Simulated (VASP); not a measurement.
# Si in VASP: notebook

The runs below take Si through single point, with PBEsol.

Program: VASP 6.6.1. These are calculated values, not measurements. Logs are shortened: lines on timing, memory, paths and dates and some standing lists are left out, and cuts for length are marked.

### 1 The cell of the first run

The cell holds a slab with vacuum, 6 atoms: a = 3.825 Å, b = 3.825 Å, c = 24.121 Å, α = 90.00°, β = 90.00°, γ = 120.00°.

The slab is cut from a database's or a generator's crystal, which needn't be the stable form of the element.

### 2 Single point, PBEsol (clean slab, lower half held)

The input, INCAR:

```
PREC = Accurate
ENCUT = 520
EDIFF = 1E-7
ISMEAR = 0
SIGMA = 0.05
LREAL = False
LASPH = True
NELM = 60
ALGO = Normal
ISIF = 2
LWAVE = False
LCHARG = False
LDIPOL = True
IDIPOL = 3
DIPOL = 0.5 0.5 0.499
GGA = PS
NBANDS = 21
```

The input, KPOINTS:

```
Automatic mesh
0
Gamma
  9 9 1
```

The input, POSCAR:

```
Si
1.0
    3.8248883533      0.0000000000      0.0000000000
   -1.9124441766      3.3124504806      0.0000000000
    0.0000000000      0.0000000000     24.1211317277
Si
6
Direct
    0.6666666667      0.3333333333      0.3523881091
    0.3333333333      0.6666666667      0.3854226638
    0.3333333333      0.6666666667      0.4834827227
    0.6666666667      0.3333333333      0.5150784686
    0.6666666667      0.3333333333      0.6142986855
    0.3333333333      0.6666666667      0.6420998937
```

Potentials or basis: VASP PAW PBE potentials, release 64 (Si).

Command:

```
$ cat potpaw_PBE.64/Si/POTCAR > POTCAR
$ mpirun -np 1 vasp_std > vasp.out
```

OUTCAR:

```text
PREC = Accurate
   ENCUT = 520
   EDIFF = 1E-7
   ISMEAR = 0
   LREAL = False
   LASPH = True
   NELM = 60
   ISIF = 2
   GGA = PS

 ion  position               nearest neighbor table
   1  0.667  0.333  0.352-   2 2.35   2 2.35   2 2.35
   2  0.333  0.667  0.385-   1 2.35   1 2.35   1 2.35   3 2.37
   3  0.333  0.667  0.483-   4 2.34   4 2.34   4 2.34   2 2.37
   4  0.667  0.333  0.515-   3 2.34   3 2.34   3 2.34   5 2.39
   5  0.667  0.333  0.614-   6 2.31   6 2.31   6 2.31   4 2.39
   6  0.333  0.667  0.642-   5 2.31   5 2.31   5 2.31

  LATTYP: Found a hexagonal cell.
 ALAT       =     3.8248883533
 C/A-ratio  =     6.3063623039

  Lattice vectors:

 A1 = (   3.8248883533,   0.0000000000,   0.0000000000)
 A2 = (  -1.9124441766,   3.3124504806,   0.0000000000)
 A3 = (   0.0000000000,   0.0000000000,  24.1211317277)

Analysis of symmetry for initial positions (statically):
=====================================================================
 Subroutine PRICEL returns:
 Original cell was already a primitive cell.

 Routine SETGRP: Setting up the symmetry group for a
 hexagonal supercell.

 Subroutine GETGRP returns: Found  6 space group operations
 (whereof  6 operations were pure point group operations)
 out of a pool of 24 trial point group operations.

The static configuration has the point symmetry C_3v.

Analysis of symmetry for dynamics (positions and initial velocities):
=====================================================================
 Subroutine PRICEL returns:
 Original cell was already a primitive cell.

 Routine SETGRP: Setting up the symmetry group for a
 hexagonal supercell.

 Subroutine GETGRP returns: Found  6 space group operations
 (whereof  6 operations were pure point group operations)
 out of a pool of 24 trial point group operations.

The dynamic configuration has the point symmetry C_3v.

 Subroutine INISYM returns: Found  6 space group operations
 (whereof  6 operations are pure point group operations),
 and found     1 'primitive' translations

----------------------------------------------------------------------------------------

                                     Primitive cell

  volume of cell :     305.6088

  direct lattice vectors                    reciprocal lattice vectors
     3.824888353  0.000000000  0.000000000     0.261445540  0.150945653  0.000000000
    -1.912444177  3.312450481  0.000000000     0.000000000  0.301891306  0.000000000
     0.000000000  0.000000000 24.121131728     0.000000000  0.000000000  0.041457425

  length of vectors
     3.824888353  3.824888353 24.121131728     0.301891306  0.301891306  0.041457425

  position of ions in fractional coordinates (direct lattice)
     0.666666667  0.333333333  0.352388109
     0.333333333  0.666666667  0.385422664
     0.333333333  0.666666667  0.483482723
     0.666666667  0.333333333  0.515078469
     0.666666667  0.333333333  0.614298686
     0.333333333  0.666666667  0.642099894

  ion indices of the primitive-cell ions
   primitive index   ion index
                 1           1
                 2           2
                 3           3
                 4           4
                 5           5
                 6           6

----------------------------------------------------------------------------------------

 KPOINTS: Automatic mesh

Automatic generation of k-mesh.
 Grid dimensions read from file:
 generate k-points for:    9    9    1

 Generating k-lattice:

  Cartesian coordinates                     Fractional coordinates (reciprocal lattice)
     0.029049504  0.016771739  0.000000000     0.111111111  0.000000000  0.000000000
     0.000000000  0.033543478  0.000000000     0.000000000  0.111111111  0.000000000
     0.000000000  0.000000000  0.041457425     0.000000000  0.000000000  1.000000000

  Length of vectors
     0.033543478  0.033543478  0.041457425

  Shift w.r.t. Gamma in fractional coordinates (k-lattice)
     0.000000000  0.000000000  0.000000000

 Subroutine IBZKPT returns following result:
 ===========================================

 Found     12 irreducible k-points:

 Following reciprocal coordinates:
            Coordinates               Weight
  0.000000  0.000000  0.000000      1.000000
  0.111111  0.000000  0.000000      6.000000
  0.222222 -0.000000  0.000000      6.000000
  0.333333  0.000000  0.000000      6.000000
  0.444444 -0.000000  0.000000      6.000000
  0.111111  0.111111  0.000000      6.000000
  0.222222  0.111111  0.000000     12.000000
  0.333333  0.111111  0.000000     12.000000
  0.444444  0.111111  0.000000      6.000000
  0.222222  0.222222  0.000000      6.000000
  0.333333  0.222222  0.000000     12.000000
  0.333333  0.333333  0.000000      2.000000
   k-points           NKPTS =     12   k-points in BZ     NKDIM =     12   number of bands    NBANDS=     21
   number of dos      NEDOS =    301   number of ions     NIONS =      6
   total plane-waves  NPLWV = 141120
   dimension x,y,z NGX =    28 NGY =   28 NGZ =  180
   dimension x,y,z NGXF=    56 NGYF=   56 NGZF=  360
   ions per type =               6
   NGX,Y,Z   is equivalent  to a cutoff of  12.17, 12.17, 12.41 a.u.
   NGXF,Y,Z  is equivalent  to a cutoff of  24.34, 24.34, 24.81 a.u.
 SYSTEM =  unknown system
   PREC   = accura    normal or accurate (medium, high low for compatibility)
   ISTART =      0    job   : 0-new  1-cont  2-samecut
   ICHARG =      2    charge: 1-file 2-atom 10-const
   ISPIN  =      1    spin polarized calculation?
   LNONCOLLINEAR =      F non collinear calculations
   LSORBIT =      F    spin-orbit coupling
   LASPH  =      T    aspherical Exc in radial PAW
   ENCUT  =  520.0 eV  38.22 Ry    6.18 a.u.   7.11  7.11 44.85*2*pi/ulx,y,z
   NELM   =     60;   NELMIN=  2; NELMDL= -5     # of ELM steps
   EDIFF  = 0.1E-06   stopping-criterion for ELM
   LREAL  =      F    real-space projection
   EDIFFG = 0.1E-05   stopping-criterion for IOM
   NSW    =      0    number of steps for IOM
   IBRION =     -1    ionic relax: 0-MD 1-quasi-New 2-CG
   NFREE  =      0    steps in history (QN), initial steepest desc. (CG)
   ISIF   =      2    stress and relaxation
   ISYM   =      2    0-nonsym 1-usesym 2-fastsym
   POTIM  = 0.5000    time-step for ionic-motion
   TEBEG  =    0.0;   TEEND  =   0.0 temperature during run
   PSTRESS=    0.0 pullay stress
   NELECT =      24.0000    total number of electrons
   NUPDOWN=      -1.0000    fix difference up-down
   EMIN   =  10.00;   EMAX   =-10.00  energy-range for DOS
   EFERMI =   0.00;   METHOD = LEGACY
   ISMEAR =     0;   SIGMA  =   0.05  broadening in eV -4-tet -1-fermi 0-gaus
   EFERMI_NEDOS =   21; number of points for ismear=-14 and -15
   IALGO  =     38    algorithm
   IMIX   =      4    mixing-type and parameters
     AMIX     =   0.40;   BMIX     =  1.00
     AMIX_MAG =   1.60;   BMIX_MAG =  1.00
  volume/ion in A,a.u.               =      50.93       343.72
  Fermi-wavevector in a.u.,A,eV,Ry     =   0.701062  1.324816  6.687106  0.491488
  Thomas-Fermi vector in A             =   1.785386
   LORBIT       =      0    0 simple, 1 ext, 2 COOP (PROOUT), +10 PAW based schemes
   GGA     = PS    functional components
   LHFCALC =     F    Hartree Fock is set to
   AEXX    =    0.0000 exact exchange contribution
   IVDW    =     0    specifies the selected vdW correction
   LEPSILON=     F    determine dielectric tensor
   LRPA    =     F    only Hartree local field effects (RPA)
 non-spin polarized calculation
 Gauss-broadening in eV      SIGMA  =   0.05
  energy-cutoff  :      520.00
  volume of cell :      305.61
 maximum number of plane-waves:      8271
   NGX = 15   NGY = 15   NGZ = 89

 dipolmoment           0.000000      0.000000      0.007835 electrons x Angstroem

 number of electron      23.9999999 magnetization

 dipolmoment           0.000000      0.000000     -0.013776 electrons x Angstroem

 Free energy of the ion-electron system (eV)
  ---------------------------------------------------
  ext. energy  EPLUGINS =         0.00000000
  ---------------------------------------------------
  free energy    TOTEN  =       -31.89425966 eV

  energy without entropy =      -31.89158780  energy(sigma->0) =      -31.89292373

 E-fermi :  -0.5675     XC(G=0):  -4.3516

 val. band max:       -0.5777205186   @ k =   0.0000   0.0000   0.0000
 cond. band min:      -0.4696415994   @ k =   0.2222   0.1111   0.0000
 fundamental gap:      0.1080789192
 Fermi energy:        -0.5674782895

 k-point     1 :       0.0000    0.0000    0.0000
  band No.  band energies     occupation
      1     -12.3996      2.00000
      2     -11.5898      2.00000
      3     -10.6420      2.00000
      4      -6.5245      2.00000
      5      -4.2510      2.00000
      6      -1.8047      2.00000
[... 13 lines left out ...]
     20       2.7258      0.00000
     21       3.5043      0.00000

 k-point     2 :       0.1111    0.0000    0.0000
  band No.  band energies     occupation
      1     -12.2548      2.00000
      2     -11.4449      2.00000
      3     -10.4948      2.00000
      4      -6.4530      2.00000
      5      -4.2229      2.00000
      6      -2.8760      2.00000
[... 13 lines left out ...]
     20       3.2466      0.00000
     21       3.7320      0.00000

 k-point     3 :       0.2222   -0.0000    0.0000
  band No.  band energies     occupation
      1     -11.8274      2.00000
      2     -11.0178      2.00000
      3     -10.0597      2.00000
      4      -6.4065      2.00000
      5      -4.7048      2.00000
      6      -4.2689      2.00000
[... 13 lines left out ...]
     20       4.3349      0.00000
     21       4.4294      0.00000
[... 169 lines left out ...]
 k-point    11 :       0.3333    0.2222    0.0000
  band No.  band energies     occupation
      1      -9.9780      2.00000
      2      -9.2709      2.00000
      3      -8.2744      2.00000
      4      -8.0759      2.00000
      5      -7.3885      2.00000
      6      -6.5254      2.00000
[... 13 lines left out ...]
     20       4.5910      0.00000
     21       4.9862      0.00000

 k-point    12 :       0.3333    0.3333    0.0000
  band No.  band energies     occupation
      1      -9.3682      2.00000
      2      -9.2401      2.00000
      3      -8.2497      2.00000
      4      -7.9485      2.00000
      5      -7.3234      2.00000
      6      -7.1834      2.00000
[... 13 lines left out ...]
     20       5.3888      0.00000
     21       5.5378      0.00000

------------------------ aborting loop because EDIFF is reached ----------------------------------------

 vacuum level on the upper side and lower side of the slab       (xc-potential included)        -0.164         0.026

  FORCE on cell =-STRESS in cart. coord.  units (eV):
  Direction    XX          YY          ZZ          XY          YZ          ZX
  --------------------------------------------------------------------------------------
  -------------------------------------------------------------------------------------
  Total        0.5811191      0.5811191     -0.2265640      0.0000000      0.0000000      0.0000000
  in kB        3.0465613      3.0465613     -1.1877789      0.0000000      0.0000000      0.0000000
  external PRESSURE =       1.6351146 kB  Pullay stress =       0.0000000 kB

 VOLUME and BASIS-vectors are now :
 -----------------------------------------------------------------------------
  energy-cutoff  :      520.00
  volume of cell :      305.61
      direct lattice vectors                 reciprocal lattice vectors
     3.824888353  0.000000000  0.000000000     0.261445540  0.150945653  0.000000000
    -1.912444177  3.312450481  0.000000000     0.000000000  0.301891306  0.000000000
     0.000000000  0.000000000 24.121131728     0.000000000  0.000000000  0.041457425

 POSITION                                       TOTAL-FORCE (eV/Angst)
 -----------------------------------------------------------------------------------
      1.91244      1.10415      8.50000        -0.000000      0.000000      0.524152
     -0.00000      2.20830      9.29683         0.000000     -0.000000     -0.607951
     -0.00000      2.20830     11.66215        -0.000000      0.000000      0.091500
      1.91244      1.10415     12.42428         0.000000     -0.000000     -0.010894
      1.91244      1.10415     14.81758        -0.000000      0.000000      0.003451
     -0.00000      2.20830     15.48818        -0.000000      0.000000     -0.000258
 -----------------------------------------------------------------------------------
    total drift:                               -0.000000      0.000000     -0.000037

  FREE ENERGIE OF THE ION-ELECTRON SYSTEM (eV)
  ---------------------------------------------------
  free  energy   TOTEN  =       -31.8942596629 eV

  energy  without entropy=      -31.8915877977  energy(sigma->0) =      -31.89292373

 vacuum level on the upper side and lower side of the slab         3.973         4.166
```

Wall time 2.6 min (1 thread of Intel Xeon 6975P-C (Granite Rapids), shared host); peak memory 0.37 GiB.

Results:

```
Free energy            : -31.8943 eV
Largest force          : 0.608 eV/Å
Band gap on the k mesh : none (metal or under the smearing width)
```

Forces in eV/Å, atoms in the order of the input:
```
Si   0.000  0.000  0.524
Si   0.000  0.000 -0.608
Si   0.000  0.000  0.091
Si   0.000  0.000 -0.011
Si   0.000  0.000  0.003
Si   0.000  0.000  0.000
```

Levels at points of the mesh, in eV from the Fermi level:
```
           k point  band 8  band 9  band 10  band 11  band 12  band 13  band 14  band 15  band 16  band 17
(0.00, 0.00, 0.00)   -0.75   -0.65    -0.65    -0.01    -0.01     0.80     1.39     2.51     2.51     2.54
```

Caveat: the PAW data sets were made with another functional, which shifts forces and pressure a little.

[end of part 1 of 2]
